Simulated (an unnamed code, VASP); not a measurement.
**FeO (Wuestite): VASP beside the unnamed code**

One calculation is typed for both programs; each brings its own data sets and cutoff. How far apart do they land? The cell comes out of the VASP series on this material, whose earlier steps may have relaxed, scaled or displaced it; both programs get it as it stands.

Main program and level: unnamed code; plane waves, with VASP 6.6.1 beside it; relaxation of cell and atoms at PBEsol, DFT+U and zone-centre phonons at PBE, DFT+U.

## 1. Set-up

Symmetry: Fm-3m, No. 225, cubic system. The conventional cell has a = 4.240 Å, b = 4.240 Å, c = 4.240 Å, α = 90.00°, β = 90.00°, γ = 90.00°. Nearest to Fe lie 6 O at 2.12 Å. O has 6 Fe at 2.12 Å nearest. Farther neighbours and most contacts between anions are not listed.

## 2. VASP: relaxation of cell and atoms, PBEsol, DFT+U

The relaxed volume is the usual yardstick between codes: its relative difference is about their pressure difference at one cell divided by the bulk modulus.

Lines of VASP's logs that name or quote its potential files are left out.

INCAR reads:

```
SYSTEM = FeO
PREC = Accurate
ENCUT = 520
EDIFF = 1E-07
NELM = 100
ISMEAR = 1
SIGMA = 0.15
LREAL = .FALSE.
ALGO = Normal
GGA = PS
NBANDS = 14
ISPIN = 2
MAGMOM = 3 0
LDAU = .TRUE.
LDAUTYPE = 2
LDAUL = 2 -1
LDAUU = 5.3 0
LDAUJ = 0 0
LDAUPRINT = 1
LASPH = .TRUE.
LMAXMIX = 4
LORBIT = 11
LWAVE = .FALSE.
LCHARG = .FALSE.
KPAR = 2
IBRION = 2
NSW = 50
ISIF = 3
EDIFFG = -0.002
```

POSCAR reads:

```
FeO
1.0
    0.0000000000      2.1201484887      2.1201484887
    2.1201484887      0.0000000000      2.1201484887
    2.1201484887      2.1201484887      0.0000000000
Fe O
1 1
Direct
    0.0000000000      0.0000000000      0.0000000000
    0.5000000000      0.5000000000      0.5000000000
```

KPOINTS reads:

```
Automatic mesh
0
Gamma
18 18 18
0 0 0
```

PAW data sets: Fe and O (PBE family, release 64).

The run is started by

```bash
$ mpirun -np 2 vasp_std
```

Numbers of over 12 decimals in the logs are rounded to 6 here.

The log of the run:

```text
[banner, memory and clock lines left out]
running    2 mpi-ranks, on    1 nodes
 distrk:  each k-point on    1 cores,    2 groups
 distr:  one band on    1 cores,    1 groups

 POSCAR found type information on POSCAR FeO
 POSCAR found :  2 types and       2 ions
|                                                                             |
|               ----> ADVICE to this user running VASP <----                  |
|                                                                             |
|     You enforced a specific xc type in the INCAR file but a different       |
|     [... a line on the potential file left out ...]
|     I HOPE YOU KNOW WHAT YOU ARE DOING!                                     |
|                                                                             |

 LDA part: xc-table for (Slater+PW92), standard interpolation
 POSCAR, INCAR and KPOINTS ok, starting setup
 FFT: planning ... GRIDC
 FFT: planning ... GRID_SOFT
 FFT: planning ... GRID
 WAVECAR not read
 entering main loop
       N       E                     dE             d eps       ncg     rms          rms(c)
DAV:   1     0.763091295484E+02    0.76309E+02   -0.70552E+03 11468   0.118E+03
DAV:   2    -0.990227759915E+01   -0.86211E+02   -0.74104E+02 11970   0.239E+02
DAV:   3    -0.147984070280E+02   -0.48961E+01   -0.48354E+01 12240   0.668E+01
DAV:   4    -0.148373370268E+02   -0.38930E-01   -0.38919E-01 12018   0.579E+00
DAV:   5    -0.148376784819E+02   -0.34146E-03   -0.34145E-03 12582   0.562E-01    0.196E+01
DAV:   6    -0.132513181485E+02    0.15864E+01   -0.14629E+01 13774   0.752E+01    0.251E+01
DAV:   7    -0.133394931667E+02   -0.88175E-01   -0.12464E+00 12080   0.255E+01    0.126E+01
DAV:   8    -0.133247608772E+02    0.14732E-01   -0.17304E-01 13892   0.475E+00    0.696E+00
DAV:   9    -0.133089233850E+02    0.15837E-01   -0.16136E-02 12298   0.160E+00    0.875E-01
DAV:  10    -0.133089827019E+02   -0.59317E-04   -0.50868E-03 14318   0.915E-01    0.123E-01
DAV:  11    -0.133090946571E+02   -0.11196E-03   -0.37860E-04 12662   0.249E-01    0.563E-02
DAV:  12    -0.133091255983E+02   -0.30941E-04   -0.10774E-05 12516   0.559E-02    0.307E-02
DAV:  13    -0.133091420080E+02   -0.16410E-04   -0.11406E-05 12774   0.403E-02    0.459E-03
DAV:  14    -0.133091423426E+02   -0.33460E-06   -0.85413E-07 12036   0.106E-02    0.393E-03
DAV:  15    -0.133091424367E+02   -0.94121E-07   -0.11044E-07  8146   0.434E-03
   1 F= -.13309142E+02 E0= -.13309246E+02  d E =-.133091E+02  mag=     4.0033
 curvature:   0.00 expect dE= 0.000E+00 dE for cont linesearch  0.000E+00
 trial: gam= 0.00000 g(F)=  0.000E+00 g(S)=  0.129E-06 ort = 0.000E+00 (trialstep = 0.100E+01)
 search vector abs. value=  0.129E-06
 reached required accuracy - stopping structural energy minimisation
```

From OUTCAR (step 2):

```text
ion  position               nearest neighbor table
   1  0.000  0.000  0.000-   2 2.12   2 2.12   2 2.12   2 2.12   2 2.12   2 2.12
   2  0.500  0.500  0.500-   1 2.12   1 2.12   1 2.12   1 2.12   1 2.12   1 2.12

  LATTYP: Found a face centered cubic cell.
 ALAT       =     4.2402969774

 Subroutine GETGRP returns: Found 48 space group operations
 (whereof 48 operations were pure point group operations)

The static configuration has the point symmetry O_h .

 Found    195 irreducible k-points:

   k-points           NKPTS =    195   k-points in BZ     NKDIM =    195   number of bands    NBANDS=     14

   dimension x,y,z NGX =    24 NGY =   24 NGZ =   24
   dimension x,y,z NGXF=    48 NGYF=   48 NGZF=   48

   ENCUT  =  520.0 eV  38.22 Ry    6.18 a.u.   5.57  5.57  5.57*2*pi/ulx,y,z

   NELECT =      14.0000    total number of electrons

 k-points in reciprocal lattice and weights: Automatic mesh
   0.00000000  0.00000000  0.00000000       0.000
   0.05555556  0.00000000  0.00000000       0.001
   0.11111111  0.00000000  0.00000000       0.001
   0.16666667  0.00000000  0.00000000       0.001
   0.22222222  0.00000000  0.00000000       0.001
   0.27777778  0.00000000  0.00000000       0.001
   0.33333333  0.00000000  0.00000000       0.001
   0.38888889  0.00000000  0.00000000       0.001
   0.44444444  0.00000000  0.00000000       0.001
[...]
-0.27777778  0.44444444  0.22222222       0.004
  -0.27777778  0.50000000  0.22222222       0.002

atom =   1  type =  1  l = 2

 onsite density matrix

spin component  1

  0.9747  0.0000 -0.0000  0.0000  0.0000
  0.0000  0.9747 -0.0000  0.0000 -0.0000
 -0.0000 -0.0000  1.0332  0.0000 -0.0000
  0.0000  0.0000  0.0000  0.9747 -0.0000
  0.0000 -0.0000 -0.0000 -0.0000  1.0332

spin component  2

  0.3124 -0.0000  0.0000 -0.0000 -0.0000
 -0.0000  0.3124 -0.0000 -0.0000  0.0000
  0.0000 -0.0000  0.1112 -0.0000  0.0000
 -0.0000 -0.0000 -0.0000  0.3124  0.0000
 -0.0000  0.0000  0.0000  0.0000  0.1112

 occupancies and eigenvectors

  o =  0.1112  v =  0.0000  0.0000  0.0000  0.0000  0.0000  0.0000  0.0000 -0.9997 -0.0000  0.0227      0.0000  0.0000  0.0000  0.0000  0.0000  0.0000  0.0000  0.0000  0.0000  0.0000
  o =  0.1112  v =  0.0000  0.0000  0.0000  0.0000  0.0000 -0.0000  0.0000 -0.0227  0.0000 -0.9997      0.0000  0.0000  0.0000  0.0000  0.0000  0.0000  0.0000  0.0000  0.0000  0.0000
  o =  0.3124  v =  0.0000  0.0000  0.0000  0.0000  0.0000  1.0000  0.0022  0.0000  0.0028 -0.0000      0.0000  0.0000  0.0000  0.0000  0.0000  0.0000  0.0000  0.0000  0.0000  0.0000
  o =  0.3124  v =  0.0000  0.0000  0.0000  0.0000  0.0000  0.0022 -1.0000 -0.0000 -0.0001 -0.0000      0.0000  0.0000  0.0000  0.0000  0.0000  0.0000  0.0000  0.0000  0.0000  0.0000
  o =  0.3124  v =  0.0000  0.0000  0.0000  0.0000  0.0000  0.0028  0.0002  0.0000 -1.0000 -0.0000      0.0000  0.0000  0.0000  0.0000  0.0000  0.0000  0.0000  0.0000  0.0000  0.0000
  o =  0.9747  v =  0.0000 -0.0082 -0.0000  1.0000 -0.0000  0.0000  0.0000  0.0000  0.0000  0.0000      0.0000  0.0000  0.0000  0.0000  0.0000  0.0000  0.0000  0.0000  0.0000  0.0000
  o =  0.9747  v =  0.0000  1.0000  0.0000  0.0082  0.0000  0.0000  0.0000  0.0000  0.0000  0.0000      0.0000  0.0000  0.0000  0.0000  0.0000  0.0000  0.0000  0.0000  0.0000  0.0000
  o =  0.9747  v =  1.0000  0.0000  0.0000  0.0000  0.0000  0.0000  0.0000  0.0000  0.0000  0.0000      0.0000  0.0000  0.0000  0.0000  0.0000  0.0000  0.0000  0.0000  0.0000  0.0000
  o =  1.0332  v =  0.0000  0.0000 -0.0053 -0.0000 -1.0000  0.0000  0.0000  0.0000  0.0000  0.0000      0.0000  0.0000  0.0000  0.0000  0.0000  0.0000  0.0000  0.0000  0.0000  0.0000
  o =  1.0332  v =  0.0000  0.0000 -1.0000 -0.0000  0.0053  0.0000  0.0000  0.0000  0.0000  0.0000      0.0000  0.0000  0.0000  0.0000  0.0000  0.0000  0.0000  0.0000  0.0000  0.0000

 average (electrostatic) potential at core
       1 -43.7805       2 -69.6456

 E-fermi :   7.3030

 spin component 1
 k-point     1 :       0.0000    0.0000    0.0000
  band No.  band energies     occupation
    ...
      6      -0.0186      1.00000
      7       2.9016      1.00000
      8       2.9016      1.00000
      9       2.9016      1.00000
     10       6.9971      1.00703
     11      21.9088      0.00000
     12      21.9088      0.00000
     13      21.9088      0.00000
     14      22.1353      0.00000

 k-point     2 :       0.0556    0.0000    0.0000
  band No.  band energies     occupation
    ...
      6      -0.0052      1.00000
      7       2.7231      1.00000
      8       3.0053      1.00000
      9       3.0053      1.00000
     10       7.2417      0.81590
     11      20.6757      0.00000
     12      21.9132      0.00000
     13      21.9132      0.00000
     14      23.3568      0.00000

 k-point     3 :       0.1111    0.0000    0.0000
  band No.  band energies     occupation
    ...
      5       0.0537      1.00000
      6       0.0537      1.00000
      7       2.3399      1.00000
      8       3.2748      1.00000
      9       3.2748      1.00000
     10       7.8444     -0.00000
     11      19.4072      0.00000
     12      21.8817      0.00000
     13      21.8817      0.00000
     14      24.4655      0.00000

 k-point     4 :       0.1667    0.0000    0.0000
  band No.  band energies     occupation
    ...
      5       0.1523      1.00000
      6       0.1523      1.00000
      7       2.0004      1.00000
      8       3.6312      1.00000
      9       3.6312      1.00000
     10       8.5958     -0.00000
     11      18.2482      0.00000
     12      21.6925      0.00000
     13      21.6925      0.00000
     14      25.0788      0.00000

 k-point     5 :       0.2222    0.0000    0.0000
  band No.  band energies     occupation
    ...
      5       0.2769      1.00000
      6       0.2769      1.00000
      7       1.8255      1.00000
      8       4.0102      1.00000
      9       4.0102      1.00000
     10       9.3481     -0.00000
     11      17.2369      0.00000
     12      21.2699      0.00000
     13      21.2699      0.00000
     14      25.1956      0.00000

 k-point     6 :       0.2778    0.0000    0.0000
  band No.  band energies     occupation
    ...
      5       0.4123      1.00000
      6       0.4123      1.00000
      7       1.7977      1.00000
      8       4.3686      1.00000
      9       4.3686      1.00000
     10       9.9938     -0.00000
     11      16.4265      0.00000
     12      20.7118      0.00000
     13      20.7118      0.00000
     14      25.2408      0.00000

  Total       -0.0013370     -0.0013370     -0.0013370     -0.0000000     -0.0000000      0.0000000
  in kB       -0.1123858     -0.1123858     -0.1123858     -0.0000000     -0.0000000      0.0000000
  external PRESSURE =      -0.1123858 kB  Pullay stress =       0.0000000 kB

  energy-cutoff  :      520.00
  volume of cell :       19.06
      direct lattice vectors                 reciprocal lattice vectors
     0.000000000  2.120148489  2.120148489    -0.235832538  0.235832538  0.235832538
     2.120148489  0.000000000  2.120148489     0.235832538 -0.235832538  0.235832538
     2.120148489  2.120148489  0.000000000     0.235832538  0.235832538 -0.235832538

 POSITION                                       TOTAL-FORCE (eV/Angst)
 -----------------------------------------------------------------------------------
      0.00000      0.00000      0.00000         0.000000      0.000000      0.000000
      2.12015      2.12015      2.12015         0.000000      0.000000      0.000000
 -----------------------------------------------------------------------------------
    total drift:                                0.000000     -0.000000     -0.000000

  FREE ENERGIE OF THE ION-ELECTRON SYSTEM (eV)
  ---------------------------------------------------
  free  energy   TOTEN  =       -13.3091424367 eV

  energy  without entropy=      -13.3094523038  energy(sigma->0) =      -13.30924573

 reached required accuracy - stopping structural energy minimisation

 total charge
# of ion       s       p       d       tot
------------------------------------------
    1        0.314   0.410   6.123   6.847
    2        1.547   3.469   0.000   5.016
--------------------------------------------------
tot          1.860   3.880   6.123  11.863

 magnetization (x)
# of ion       s       p       d       tot
------------------------------------------
    1        0.025   0.021   3.824   3.870
    2        0.021   0.166   0.000   0.187
--------------------------------------------------
tot          0.046   0.187   3.824   4.057

[... 6 further parts left out ...]
```

CONTCAR:

```
FeO
   1.00000000000000
     0.0000000000000000    2.1201484886999999    2.1201484886999999
     2.1201484886999999    0.0000000000000000    2.1201484886999999
     2.1201484886999999    2.1201484886999999    0.0000000000000000
  Fe              O
     1     1
Direct
     0.0000000000000000    0.0000000000000000    0.0000000000000000
     0.5000000000000000    0.5000000000000000    0.5000000000000000
```

(Continued in part 2 of 2.)

[Lines on the potential files, build, host, timing and source positions are cut from VASP's logs without a mark.]

[Logs are printed without paths, hosts, clocks, repeated set-up lines and the standing remarks that a program may print on its own settings, such as how far it seeks lower states.]

[Hosts, paths, dates, database ids (printed as entryN), source tags and the programs' standing remarks are cut or masked in the printed files.]
